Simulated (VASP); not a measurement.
# VMo (Pm) in VASP: a series of runs

Runs on VMo. Level: PBE. Tasks: single point.

Program: VASP 6.6.1. These are calculated values, not measurements. Logs are shortened: lines on timing, memory, paths and dates and some standing lists are left out, and cuts for length are marked.

## (1) The cell of the first run

It takes space group Pm (No. 6, monoclinic). Conventional cell: a = 2.704 Å, b = 4.229 Å, c = 2.704 Å, α = 90.00°, β = 110.69°, γ = 90.00°. Around V (site symmetry m) lie 4 Mo at 2.51 to 2.52 Å and 4 V at 2.70 Å. Mo (site symmetry m) has 4 V at 2.51 to 2.52 Å and 4 Mo at 2.70 Å as nearest neighbours.

The cell comes from a database or a generator and needn't be the stable form of this composition.

## (2) Single point, PBE (atoms 1 slide by one cell vector a)

File INCAR:

```
SYSTEM = VMo
ALGO = Normal
EDIFF = 1E-7
ENCUT = 520
GGA = PE
ISIF = 2
ISMEAR = -1
LASPH = .TRUE.
LCHARG = .TRUE.
LELF = .TRUE.
LREAL = .FALSE.
LVHAR = .TRUE.
LWAVE = .FALSE.
NBANDS = 20
NELM = 100
PREC = Accurate
SIGMA = 0.05
```

File KPOINTS:

```
k-points
0
G
  9 9 5
  0 0 0
```

File POSCAR:

```
VMo
1.0
    1.5372777900     -2.2240280561      0.0000000000
    1.5372777900      2.2240280561      0.0000000000
    0.0000000000      0.0000000000      4.2290126323
V Mo
1 1
Direct
    1.0214461161      0.5093019474      0.4999999252
   -0.0214460199     -0.0093018386      0.0000000000
```

Potentials or basis: VASP PAW PBE potentials, release 64 (V_sv, Mo_sv).

Launch:

```bash
$ cat potpaw_PBE.64/V_sv/POTCAR potpaw_PBE.64/Mo_sv/POTCAR > POTCAR
$ mpirun -np 1 vasp_std > vasp.out
```

OUTCAR:

```text
SYSTEM = VMo
   EDIFF = 1E-7
   ENCUT = 520
   GGA = PE
   ISIF = 2
   ISMEAR = -1
   LASPH = .TRUE.
   LREAL = .FALSE.
   NELM = 100
   PREC = Accurate

 ion  position               nearest neighbor table
   1  0.021  0.509  0.500-   2 2.51   2 2.51   2 2.52   2 2.52
   2  0.979  0.991  0.000-   1 2.51   1 2.51   1 2.52   1 2.52

  LATTYP: Found a base centered orthorhombic cell.
 ALAT       =     3.0745555800
 B/A-ratio  =     1.4467314044
 C/A-ratio  =     1.3754874558

  Lattice vectors:

 A1 = (   1.5372777900,  -2.2240280561,   0.0000000000)
 A2 = (   1.5372777900,   2.2240280561,   0.0000000000)
 A3 = (   0.0000000000,   0.0000000000,   4.2290126323)

Analysis of symmetry for initial positions (statically):
=====================================================================
 Subroutine PRICEL returns:
 Original cell was already a primitive cell.

 Routine SETGRP: Setting up the symmetry group for a
 base centered orthorhombic supercell.

 Subroutine GETGRP returns: Found  2 space group operations
 (whereof  2 operations were pure point group operations)
 out of a pool of  8 trial point group operations.

The static configuration has the point symmetry C_1h.

Analysis of symmetry for dynamics (positions and initial velocities):
=====================================================================
 Subroutine PRICEL returns:
 Original cell was already a primitive cell.

 Routine SETGRP: Setting up the symmetry group for a
 base centered orthorhombic supercell.

 Subroutine GETGRP returns: Found  2 space group operations
 (whereof  2 operations were pure point group operations)
 out of a pool of  8 trial point group operations.

The dynamic configuration has the point symmetry C_1h.

 Subroutine INISYM returns: Found  2 space group operations
 (whereof  2 operations are pure point group operations),
 and found     1 'primitive' translations

----------------------------------------------------------------------------------------

                                     Primitive cell

  volume of cell :      28.9176

  direct lattice vectors                    reciprocal lattice vectors
     1.537277790 -2.224028056  0.000000000     0.325250259 -0.224817308  0.000000000
     1.537277790  2.224028056  0.000000000     0.325250259  0.224817308  0.000000000
     0.000000000  0.000000000  4.229012632     0.000000000  0.000000000  0.236461814

  length of vectors
     2.703613101  2.703613101  4.229012632     0.395386587  0.395386587  0.236461814

  position of ions in fractional coordinates (direct lattice)
     0.021446116  0.509301947  0.499999925
     0.978553980  0.990698161  0.000000000

  ion indices of the primitive-cell ions
   primitive index   ion index
                 1           1
                 2           2

----------------------------------------------------------------------------------------

 KPOINTS: k-points

Automatic generation of k-mesh.
 Grid dimensions read from file:
 generate k-points for:    9    9    5

 Generating k-lattice:

  Cartesian coordinates                     Fractional coordinates (reciprocal lattice)
     0.036138918 -0.024979701  0.000000000     0.111111111  0.000000000  0.000000000
     0.036138918  0.024979701  0.000000000     0.000000000  0.111111111  0.000000000
     0.000000000  0.000000000  0.047292363     0.000000000  0.000000000  0.200000000

  Length of vectors
     0.043931843  0.043931843  0.047292363

  Shift w.r.t. Gamma in fractional coordinates (k-lattice)
     0.000000000  0.000000000  0.000000000

 Subroutine IBZKPT returns following result:
 ===========================================

 Found    123 irreducible k-points:

 Following reciprocal coordinates:
            Coordinates               Weight
  0.000000  0.000000  0.000000      1.000000
  0.111111  0.000000  0.000000      2.000000
  0.000000  0.111111  0.000000      2.000000
  0.222222 -0.000000  0.000000      2.000000
 -0.000000  0.222222  0.000000      2.000000
  0.333333  0.000000  0.000000      2.000000
[... 16 lines left out ...]
 -0.111111  0.111111  0.000000      2.000000
  0.222222  0.222222  0.000000      2.000000
 [... further k-points ...]
   k-points           NKPTS =    123   k-points in BZ     NKDIM =    123   number of bands    NBANDS=     20
   number of dos      NEDOS =    301   number of ions     NIONS =      2
   total plane-waves  NPLWV =  12800
   dimension x,y,z NGX =    20 NGY =   20 NGZ =   32
   dimension x,y,z NGXF=    40 NGYF=   40 NGZF=   64
   ions per type =               1   1
   NGX,Y,Z   is equivalent  to a cutoff of  12.30, 12.30, 12.58 a.u.
   NGXF,Y,Z  is equivalent  to a cutoff of  24.60, 24.60, 25.16 a.u.
 SYSTEM =  VMo
   PREC   = accura    normal or accurate (medium, high low for compatibility)
   ISTART =      0    job   : 0-new  1-cont  2-samecut
   ICHARG =      2    charge: 1-file 2-atom 10-const
   ISPIN  =      1    spin polarized calculation?
   LNONCOLLINEAR =      F non collinear calculations
   LSORBIT =      F    spin-orbit coupling
   LASPH  =      T    aspherical Exc in radial PAW
   ENCUT  =  520.0 eV  38.22 Ry    6.18 a.u.   5.03  5.03  7.86*2*pi/ulx,y,z
   NELM   =    100;   NELMIN=  2; NELMDL= -5     # of ELM steps
   EDIFF  = 0.1E-06   stopping-criterion for ELM
   LREAL  =      F    real-space projection
   EDIFFG = 0.1E-05   stopping-criterion for IOM
   NSW    =      0    number of steps for IOM
   IBRION =     -1    ionic relax: 0-MD 1-quasi-New 2-CG
   NFREE  =      0    steps in history (QN), initial steepest desc. (CG)
   ISIF   =      2    stress and relaxation
   ISYM   =      2    0-nonsym 1-usesym 2-fastsym
   POTIM  = 0.5000    time-step for ionic-motion
   TEBEG  =    0.0;   TEEND  =   0.0 temperature during run
   PSTRESS=    0.0 pullay stress
   NELECT =      27.0000    total number of electrons
   NUPDOWN=      -1.0000    fix difference up-down
   EMIN   =  10.00;   EMAX   =-10.00  energy-range for DOS
   EFERMI =   0.00;   METHOD = LEGACY
   ISMEAR =    -1;   SIGMA  =   0.05  broadening in eV -4-tet -1-fermi 0-gaus
   EFERMI_NEDOS =   21; number of points for ismear=-14 and -15
   IALGO  =     38    algorithm
   IMIX   =      4    mixing-type and parameters
     AMIX     =   0.40;   BMIX     =  1.00
     AMIX_MAG =   1.60;   BMIX_MAG =  1.00
  volume/ion in A,a.u.               =      14.46        97.57
  Fermi-wavevector in a.u.,A,eV,Ry     =   1.600082  3.023716 34.834482  2.560262
  Thomas-Fermi vector in A             =   2.697274
   LORBIT       =      0    0 simple, 1 ext, 2 COOP (PROOUT), +10 PAW based schemes
   GGA     = PE    functional components
   LHFCALC =     F    Hartree Fock is set to
   AEXX    =    0.0000 exact exchange contribution
   IVDW    =     0    specifies the selected vdW correction
   LEPSILON=     F    determine dielectric tensor
   LRPA    =     F    only Hartree local field effects (RPA)
 non-spin polarized calculation
  energy-cutoff  :      520.00
  volume of cell :       28.92
 maximum number of plane-waves:       790
   NGX = 11   NGY = 11   NGZ = 15

 number of electron      27.0000004 magnetization

 Free energy of the ion-electron system (eV)
  ---------------------------------------------------
  ext. energy  EPLUGINS =         0.00000000
  ---------------------------------------------------
  free energy    TOTEN  =       -19.31003817 eV

  energy without entropy =      -19.29659883  energy(sigma->0) =      -19.30331850

 E-fermi :  11.4194     XC(G=0): -13.1410

 val. band max:       11.4159605413   @ k =   0.3333   0.4444   0.0000
 cond. band min:      11.4199117287   @ k =   0.2222   0.2222   0.2000
 fundamental gap:      0.0039511874
 Fermi energy:        11.4193653328

 k-point     1 :       0.0000    0.0000    0.0000
  band No.  band energies     occupation
      1     -52.6233      2.00000
      2     -49.3161      2.00000
      3     -26.7338      2.00000
      4     -26.3019      2.00000
      5     -26.1210      2.00000
      6     -23.2247      2.00000
[... 12 lines left out ...]
     19      14.6220      0.00000
     20      16.4100      0.00000

 k-point     2 :       0.1111    0.0000    0.0000
  band No.  band energies     occupation
      1     -52.6157      2.00000
      2     -49.2986      2.00000
      3     -26.7228      2.00000
      4     -26.3381      2.00000
      5     -26.1433      2.00000
      6     -23.2118      2.00000
[... 12 lines left out ...]
     19      15.3670      0.00000
     20      16.3913      0.00000

 k-point     3 :       0.0000    0.1111    0.0000
  band No.  band energies     occupation
      1     -52.6147      2.00000
      2     -49.2996      2.00000
      3     -26.7058      2.00000
      4     -26.3273      2.00000
      5     -26.1534      2.00000
      6     -23.2363      2.00000
[... 12 lines left out ...]
     19      14.5038      0.00000
     20      17.2785      0.00000

 k-point     4 :       0.2222   -0.0000    0.0000
  band No.  band energies     occupation
      1     -52.5965      2.00000
      2     -49.2538      2.00000
      3     -26.6951      2.00000
      4     -26.4515      2.00000
      5     -26.1768      2.00000
      6     -23.3385      2.00000
[... 12 lines left out ...]
     19      16.3477      0.00000
     20      17.3701      0.00000

 k-point     5 :      -0.0000    0.2222    0.0000
  band No.  band energies     occupation
      1     -52.5927      2.00000
      2     -49.2574      2.00000
      3     -26.6335      2.00000
      4     -26.4225      2.00000
      5     -26.2024      2.00000
      6     -23.3210      2.00000
[... 12 lines left out ...]
     19      14.1723      0.00000
     20      19.0298      0.00000

 k-point     6 :       0.3333    0.0000    0.0000
  band No.  band energies     occupation
      1     -52.5745      2.00000
      2     -49.2024      2.00000
      3     -26.6637      2.00000
      4     -26.5967      2.00000
      5     -26.1973      2.00000
      6     -23.7007      2.00000
[... 12 lines left out ...]
     19      16.3077      0.00000
     20      19.0721      0.00000

 k-point     7 :       0.0000    0.3333    0.0000
  band No.  band energies     occupation
      1     -52.5676      2.00000
      2     -49.2089      2.00000
      3     -26.5583      2.00000
      4     -26.5485      2.00000
      5     -26.2272      2.00000
      6     -23.7023      2.00000
[... 12 lines left out ...]
     19      14.6908      0.00000
     20      20.7980      0.00000
[... 277 lines left out ...]
 k-point    20 :       0.1111   -0.3333    0.0000
  band No.  band energies     occupation
      1     -52.5654      2.00000
      2     -49.2036      2.00000
      3     -26.5503      2.00000
      4     -26.5249      2.00000
      5     -26.2667      2.00000
      6     -23.6349      2.00000
[... 12 lines left out ...]
     19      14.7728      0.00000
     20      20.5695      0.00000

 k-point    21 :      -0.2222    0.1111    0.0000
  band No.  band energies     occupation
      1     -52.5927      2.00000
      2     -49.2485      2.00000
      3     -26.6783      2.00000
      4     -26.4170      2.00000
      5     -26.2206      2.00000
      6     -23.2679      2.00000
[... 12 lines left out ...]
     19      14.8299      0.00000
     20      18.4291      0.00000

 k-point    22 :       0.1111   -0.2222    0.0000
  band No.  band energies     occupation
      1     -52.5900      2.00000
      2     -49.2510      2.00000
      3     -26.6339      2.00000
      4     -26.3882      2.00000
      5     -26.2471      2.00000
      6     -23.2597      2.00000
[... 12 lines left out ...]
     19      13.6642      0.00000
     20      18.9167      0.00000

 k-point    23 :      -0.1111    0.1111    0.0000
  band No.  band energies     occupation
      1     -52.6098      2.00000
      2     -49.2884      2.00000
      3     -26.7012      2.00000
      4     -26.3268      2.00000
      5     -26.1850      2.00000
      6     -23.2266      2.00000
[... 12 lines left out ...]
     19      14.2936      0.00000
     20      17.4803      0.00000

 k-point    24 :       0.2222    0.2222    0.0000
  band No.  band energies     occupation
      1     -52.5641      2.00000
      2     -49.1905      2.00000
      3     -26.5912      2.00000
      4     -26.5099      2.00000
      5     -26.3366      2.00000
      6     -23.4665      2.00000
[... 12 lines left out ...]
     19      15.1412      0.00000
     20      21.4074      0.00000

 [... further k-points ...]
[... 5 lines left out ...]
  --------------------------------------------------------------------------------------
  -------------------------------------------------------------------------------------
  Total       -1.0830460      4.6819173      2.5048980      3.8263208      0.0000000      0.0000000
  in kB      -60.0061705    259.4016455    138.7838814    211.9973164      0.0000000      0.0000000
  external PRESSURE =     112.7264521 kB  Pullay stress =       0.0000000 kB

 VOLUME and BASIS-vectors are now :
 -----------------------------------------------------------------------------
  energy-cutoff  :      520.00
  volume of cell :       28.92
      direct lattice vectors                 reciprocal lattice vectors
     1.537277790 -2.224028056  0.000000000     0.325250259 -0.224817308  0.000000000
     1.537277790  2.224028056  0.000000000     0.325250259  0.224817308  0.000000000
     0.000000000  0.000000000  4.229012632     0.000000000  0.000000000  0.236461814

 POSITION                                       TOTAL-FORCE (eV/Angst)
 -----------------------------------------------------------------------------------
      0.81591      1.08501      2.11451        -0.117949      0.092105      0.000000
      3.02729      0.02701      0.00000         0.117949     -0.092105      0.000000
 -----------------------------------------------------------------------------------
    total drift:                               -0.000044      0.000362      0.000501

  FREE ENERGIE OF THE ION-ELECTRON SYSTEM (eV)
  ---------------------------------------------------
  free  energy   TOTEN  =       -19.3100381651 eV

  energy  without entropy=      -19.2965988301  energy(sigma->0) =      -19.30331850
```

Run time: 30 s. Hardware: 1 thread of Intel Xeon 6975P-C (Granite Rapids), shared host; peak memory 0.19 GiB.

What came out:

```
Free energy            : -19.3100 eV
Pressure               : 11.3 GPa
Largest force          : 0.150 eV/Å
Band gap on the k mesh : none (metal or under the smearing width)
```

Forces in eV/Å, atoms in the order of the input:
```
V   -0.118  0.092  0.000
Mo   0.118 -0.092  0.000
```

Stress tensor (GPa, compression positive):
```
-6.00 21.20  0.00
21.20 25.94  0.00
 0.00  0.00 13.88
```

Levels at points of the mesh, in eV from the Fermi level:
```tsv
k point	band 10	band 11	band 12	band 13	band 14	band 15	band 16	band 17	band 18	band 19
(0.00, 0.00, 0.00)	-4.57	-2.77	-0.78	-0.78	0.62	0.92	1.04	2.04	2.15	3.20
```

(Part 1 of 2 ends here.)
